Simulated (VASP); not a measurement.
# Na3V (I4/mmm) in VASP: single point with PBE

Aim: the single point of Na3V with PBE.

Program: VASP 6.6.1. These are calculated values, not measurements. Logs are shortened: lines on timing, memory, paths and dates and some standing lists are left out, and cuts for length are marked.

## 1. The cell of the first run

Symmetry: I4/mmm, No. 139, tetragonal system. The conventional cell has a = 5.172 Å, b = 5.172 Å, c = 8.340 Å, α = 90.00°, β = 90.00°, γ = 90.00°. Around Na (site symmetry -4m2) lie 8 Na at 3.32 to 3.66 Å and 4 V at 3.32 Å. Around Na (site symmetry 4/mmm) lie 8 Na at 3.32 Å and 4 V at 3.66 Å. V (site symmetry 4/mmm) is surrounded by 12 Na at 3.32 to 3.66 Å.

The cell comes from a database or a generator and needn't be the stable form of this composition.

## 2. Single point, PBE, collinear spin, typed start (Cu replaced by V, lengths x 1.020, strained and moved within the space group)

File INCAR:

```
PREC = Accurate
ENCUT = 520
EDIFF = 1E-6
ISMEAR = 0
SIGMA = 0.1
LREAL = F
LASPH = T
NELM = 150
ALGO = Fast
ISIF = 2
LWAVE = F
LCHARG = F
ISPIN = 2
MAGMOM = 0 0 0 2
LORBIT = 11
LMAXMIX = 4
GGA = PE
NBANDS = 29
```

File KPOINTS:

```
Automatic mesh
0
Gamma
  6 6 6
```

File POSCAR:

```
Na3V
1.0
   -2.5860357159      2.5860357159      4.1699955831
    2.5860357159     -2.5860357159      4.1699955831
    2.5860357159      2.5860357159     -4.1699955831
Na V
3 1
Direct
    0.7500000000      0.2500000000      0.5000000000
    0.2500000000      0.7500000000      0.5000000000
    0.5000000000      0.5000000000      0.0000000000
    0.0000000000      0.0000000000      0.0000000000
```

Potentials or basis: VASP PAW PBE potentials, release 64 (Na_pv, V_sv).

Launch:

```console
$ cat potpaw_PBE.64/Na_pv/POTCAR potpaw_PBE.64/V_sv/POTCAR > POTCAR
$ mpirun -np 1 vasp_std > vasp.out
```

OUTCAR:

```text
PREC = Accurate
   ENCUT = 520
   EDIFF = 1E-6
   ISMEAR = 0
   LREAL = F
   LASPH = T
   NELM = 150
   ISIF = 2
   ISPIN = 2
   LORBIT = 11
   GGA = PE

 ion  position               nearest neighbor table
   1  0.750  0.250  0.500-
   2  0.250  0.750  0.500-
   3  0.500  0.500  0.000-
   4  0.000  0.000  0.000-

  LATTYP: Found a body centered tetragonal cell.
 ALAT       =     5.1720714318
 C/A-ratio  =     1.6125050236

  Lattice vectors:

 A1 = (  -2.5860357159,   2.5860357159,   4.1699955831)
 A2 = (   2.5860357159,  -2.5860357159,   4.1699955831)
 A3 = (   2.5860357159,   2.5860357159,  -4.1699955831)

Analysis of symmetry for initial positions (statically):
=====================================================================
 Subroutine PRICEL returns:
 Original cell was already a primitive cell.

 Routine SETGRP: Setting up the symmetry group for a
 body centered tetragonal supercell.

 Subroutine GETGRP returns: Found 16 space group operations
 (whereof 16 operations were pure point group operations)
 out of a pool of 16 trial point group operations.

The static configuration has the point symmetry D_4h.

Analysis of symmetry for dynamics (positions and initial velocities):
=====================================================================
 Subroutine PRICEL returns:
 Original cell was already a primitive cell.

 Routine SETGRP: Setting up the symmetry group for a
 body centered tetragonal supercell.

 Subroutine GETGRP returns: Found 16 space group operations
 (whereof 16 operations were pure point group operations)
 out of a pool of 16 trial point group operations.

The dynamic configuration has the point symmetry D_4h.

Analysis of structural, dynamic, and magnetic symmetry:
=====================================================================
 Subroutine PRICEL returns:
 Original cell was already a primitive cell.

 Routine SETGRP: Setting up the symmetry group for a
 body centered tetragonal supercell.

 Subroutine GETGRP returns: Found 16 space group operations
 (whereof 16 operations were pure point group operations)
 out of a pool of 16 trial point group operations.

The overall configuration has the point symmetry D_4h.

 Subroutine INISYM returns: Found 16 space group operations
 (whereof 16 operations are pure point group operations),
 and found     1 'primitive' translations

----------------------------------------------------------------------------------------

                                     Primitive cell

  volume of cell :     111.5487

  direct lattice vectors                    reciprocal lattice vectors
    -2.586035716  2.586035716  4.169995583     0.000000000  0.193346131  0.119904204
     2.586035716 -2.586035716  4.169995583     0.193346131  0.000000000  0.119904204
     2.586035716  2.586035716 -4.169995583     0.193346131  0.193346131  0.000000000

  length of vectors
     5.546532666  5.546532666  5.546532666     0.227507680  0.227507680  0.273432721

  position of ions in fractional coordinates (direct lattice)
     0.750000000  0.250000000  0.500000000
     0.250000000  0.750000000  0.500000000
     0.500000000  0.500000000  0.000000000
     0.000000000  0.000000000  0.000000000

  ion indices of the primitive-cell ions
   primitive index   ion index
                 1           1
                 2           2
                 3           3
                 4           4

----------------------------------------------------------------------------------------

 KPOINTS: Automatic mesh

Automatic generation of k-mesh.
 Grid dimensions read from file:
 generate k-points for:    6    6    6

 Generating k-lattice:

  Cartesian coordinates                     Fractional coordinates (reciprocal lattice)
     0.000000000  0.032224355  0.019984034     0.166666667  0.000000000 -0.000000000
     0.032224355  0.000000000  0.019984034     0.000000000  0.166666667 -0.000000000
     0.032224355  0.032224355  0.000000000     0.000000000  0.000000000  0.166666667

  Length of vectors
     0.037917947  0.037917947  0.045572120

  Shift w.r.t. Gamma in fractional coordinates (k-lattice)
     0.000000000  0.000000000  0.000000000

 Subroutine IBZKPT returns following result:
 ===========================================

 Found     30 irreducible k-points:

 Following reciprocal coordinates:
            Coordinates               Weight
  0.000000  0.000000  0.000000      1.000000
  0.166667  0.000000  0.000000      8.000000
  0.333333  0.000000  0.000000      8.000000
  0.500000  0.000000 -0.000000      4.000000
  0.166667  0.166667  0.000000      8.000000
  0.333333  0.166667 -0.000000     16.000000
[... 16 lines left out ...]
 -0.333333 -0.333333  0.166667      8.000000
 -0.166667 -0.333333  0.166667      8.000000
 [... further k-points ...]
   k-points           NKPTS =     30   k-points in BZ     NKDIM =     30   number of bands    NBANDS=     29
   number of dos      NEDOS =    301   number of ions     NIONS =      4
   total plane-waves  NPLWV =  74088
   dimension x,y,z NGX =    42 NGY =   42 NGZ =   42
   dimension x,y,z NGXF=    84 NGYF=   84 NGZF=   84
   ions per type =               3   1
   NGX,Y,Z   is equivalent  to a cutoff of  12.59, 12.59, 12.59 a.u.
   NGXF,Y,Z  is equivalent  to a cutoff of  25.18, 25.18, 25.18 a.u.
 SYSTEM =  unknown system
   PREC   = accura    normal or accurate (medium, high low for compatibility)
   ISTART =      0    job   : 0-new  1-cont  2-samecut
   ICHARG =      2    charge: 1-file 2-atom 10-const
   ISPIN  =      2    spin polarized calculation?
   LNONCOLLINEAR =      F non collinear calculations
   LSORBIT =      F    spin-orbit coupling
   LASPH  =      T    aspherical Exc in radial PAW
   ENCUT  =  520.0 eV  38.22 Ry    6.18 a.u.  10.31 10.31 10.31*2*pi/ulx,y,z
   NELM   =    150;   NELMIN=  2; NELMDL= -5     # of ELM steps
   EDIFF  = 0.1E-05   stopping-criterion for ELM
   LREAL  =      F    real-space projection
   EDIFFG = 0.1E-04   stopping-criterion for IOM
   NSW    =      0    number of steps for IOM
   IBRION =     -1    ionic relax: 0-MD 1-quasi-New 2-CG
   NFREE  =      0    steps in history (QN), initial steepest desc. (CG)
   ISIF   =      2    stress and relaxation
   ISYM   =      2    0-nonsym 1-usesym 2-fastsym
   POTIM  = 0.5000    time-step for ionic-motion
   TEBEG  =    0.0;   TEEND  =   0.0 temperature during run
   PSTRESS=    0.0 pullay stress
   NELECT =      34.0000    total number of electrons
   NUPDOWN=      -1.0000    fix difference up-down
   EMIN   =  10.00;   EMAX   =-10.00  energy-range for DOS
   EFERMI =   0.00;   METHOD = LEGACY
   ISMEAR =     0;   SIGMA  =   0.10  broadening in eV -4-tet -1-fermi 0-gaus
   EFERMI_NEDOS =   21; number of points for ismear=-14 and -15
   IALGO  =     68    algorithm
   IMIX   =      4    mixing-type and parameters
     AMIX     =   0.40;   BMIX     =  1.00
     AMIX_MAG =   1.60;   BMIX_MAG =  1.00
  volume/ion in A,a.u.               =      27.89       188.19
  Fermi-wavevector in a.u.,A,eV,Ry     =   1.101741  2.081989 16.515210  1.213834
  Thomas-Fermi vector in A             =   2.238173
   LORBIT       =     11    0 simple, 1 ext, 2 COOP (PROOUT), +10 PAW based schemes
   GGA     = PE    functional components
   LHFCALC =     F    Hartree Fock is set to
   AEXX    =    0.0000 exact exchange contribution
   IVDW    =     0    specifies the selected vdW correction
   LEPSILON=     F    determine dielectric tensor
   LRPA    =     F    only Hartree local field effects (RPA)
 spin polarized calculation
 RMM-DIIS sequential band-by-band and
 Gauss-broadening in eV      SIGMA  =   0.10
  energy-cutoff  :      520.00
  volume of cell :      111.55
 maximum number of plane-waves:      3052
 NGX is ok and might be reduce to    42
   NGX = 21   NGY = 21   NGZ = 21

 number of electron      33.9999981 magnetization       4.4549729

 Free energy of the ion-electron system (eV)
  ---------------------------------------------------
  ext. energy  EPLUGINS =         0.00000000
  ---------------------------------------------------
  free energy    TOTEN  =        -9.93343649 eV

  energy without entropy =       -9.91104130  energy(sigma->0) =       -9.92223889

 E-fermi :   1.6010     XC(G=0):  -7.7497

 val. band max:        1.5927404235   @ k =   0.5000   0.5000  -0.0000
 cond. band min:       1.6214676279   @ k =  -0.3333   0.3333   0.1667
 fundamental gap:      0.0287272044
 Fermi energy:         1.6009722213

 spin component 1

 k-point     1 :       0.0000    0.0000    0.0000
  band No.  band energies     occupation
      1     -62.8307      1.00000
      2     -36.7634      1.00000
      3     -36.7634      1.00000
      4     -36.7127      1.00000
      5     -22.8881      1.00000
      6     -22.8711      1.00000
[... 757 lines left out ...]
     28       8.1310      0.00000
     29       9.1431      0.00000

 [... further k-points ...]

 spin component 2

 k-point     1 :       0.0000    0.0000    0.0000
  band No.  band energies     occupation
      1     -59.8094      1.00000
      2     -33.7803      1.00000
      3     -33.7803      1.00000
      4     -33.6746      1.00000
      5     -22.8861      1.00000
      6     -22.8635      1.00000
[... 757 lines left out ...]
     28       8.7634      0.00000
     29       9.8278      0.00000

 [... further k-points ...]

------------------------ aborting loop because EDIFF is reached ----------------------------------------

  FORCE on cell =-STRESS in cart. coord.  units (eV):
  Direction    XX          YY          ZZ          XY          YZ          ZX
  --------------------------------------------------------------------------------------
  -------------------------------------------------------------------------------------
  Total        0.5032215      0.5032215      0.8418561      0.0000000      0.0000000      0.0000000
  in kB        7.2277836      7.2277836     12.0916010      0.0000000      0.0000000      0.0000000
  external PRESSURE =       8.8490561 kB  Pullay stress =       0.0000000 kB

 VOLUME and BASIS-vectors are now :
 -----------------------------------------------------------------------------
  energy-cutoff  :      520.00
  volume of cell :      111.55
      direct lattice vectors                 reciprocal lattice vectors
    -2.586035716  2.586035716  4.169995583     0.000000000  0.193346131  0.119904204
     2.586035716 -2.586035716  4.169995583     0.193346131  0.000000000  0.119904204
     2.586035716  2.586035716 -4.169995583     0.193346131  0.193346131  0.000000000

 POSITION                                       TOTAL-FORCE (eV/Angst)
 -----------------------------------------------------------------------------------
     -0.00000      2.58604      2.08500        -0.000000     -0.000000      0.000000
      2.58604     -0.00000      2.08500         0.000000      0.000000     -0.000000
      0.00000      0.00000      4.17000        -0.000000     -0.000000      0.000000
      0.00000      0.00000      0.00000        -0.000000     -0.000000      0.000000
 -----------------------------------------------------------------------------------
    total drift:                               -0.000000     -0.000000      0.000000

  FREE ENERGIE OF THE ION-ELECTRON SYSTEM (eV)
  ---------------------------------------------------
  free  energy   TOTEN  =        -9.9334364853 eV

  energy  without entropy=       -9.9110412950  energy(sigma->0) =       -9.92223889

 total charge

# of ion       s       p       d       tot
------------------------------------------
    1        0.110   5.978   0.000   6.089
    2        0.110   5.978   0.000   6.089
    3        0.104   5.974   0.000   6.078
    4        2.235   6.008   3.118  11.361
--------------------------------------------------
tot          2.560  23.939   3.118  29.617

 magnetization (x)

# of ion       s       p       d       tot
------------------------------------------
    1        0.006   0.013   0.000   0.018
    2        0.006   0.013   0.000   0.018
    3       -0.005   0.009   0.000   0.004
    4        0.076   0.023   3.064   3.163
--------------------------------------------------
tot          0.082   0.057   3.064   3.204
```

Wall time 4.2 min (1 thread of Intel Xeon Platinum 8488C (Sapphire Rapids), shared host); peak memory 0.39 GiB.

Results:

```yaml
Free_energy: -9.9334 eV
Pressure: 0.9 GPa
Band_gap_on_the_k_mesh: none (metal or under the smearing width)
Net_moment: 4.45 μB per cell
Site_moments: Na +0.02, +0.00; V +3.16 μB
Valence_electrons_inside_the_program's_atomic_spheres: Na 6.09, 6.08; V 11.36
```

Stress tensor (GPa, compression positive):
```
0.72 0.00 0.00
0.00 0.72 0.00
0.00 0.00 1.21
```

Levels at points of the mesh, in eV from the Fermi level:
Spin up:
```csv
k point,band 16,band 17,band 18,band 19,band 20,band 21,band 22,band 23
"(0.00, 0.00, 0.00)",-0.43,-0.42,-0.27,-0.24,2.63,2.63,2.68,4.34
"(0.50, 0.00, 0.00)",-0.51,-0.45,-0.20,-0.20,0.02,1.59,2.45,3.29
"(0.50, 0.50, 0.00)",-0.79,-0.60,-0.19,-0.01,0.06,0.38,0.55,2.12
"(0.50, 0.50, 0.50)",-0.64,-0.31,-0.19,-0.15,-0.15,1.04,1.04,2.60
```
Spin down:
| k point | band 11 | band 12 | band 13 | band 14 | band 15 | band 16 | band 17 | band 18 | band 19 | band 20 |
| --- | --- | --- | --- | --- | --- | --- | --- | --- | --- | --- |
| (0.00, 0.00, 0.00) | -24.23 | -24.23 | -24.22 | -3.61 | 1.57 | 1.84 | 1.84 | 2.01 | 2.38 | 3.56 |
| (0.50, 0.00, 0.00) | -24.24 | -24.23 | -24.23 | -1.72 | -1.50 | 1.34 | 1.79 | 2.23 | 2.46 | 2.52 |
| (0.50, 0.50, 0.00) | -24.23 | -24.23 | -24.23 | -0.92 | -0.65 | 0.89 | 1.12 | 1.12 | 1.13 | 2.52 |
| (0.50, 0.50, 0.50) | -24.23 | -24.23 | -24.22 | -1.53 | -1.29 | 1.06 | 1.54 | 1.71 | 1.71 | 2.57 |
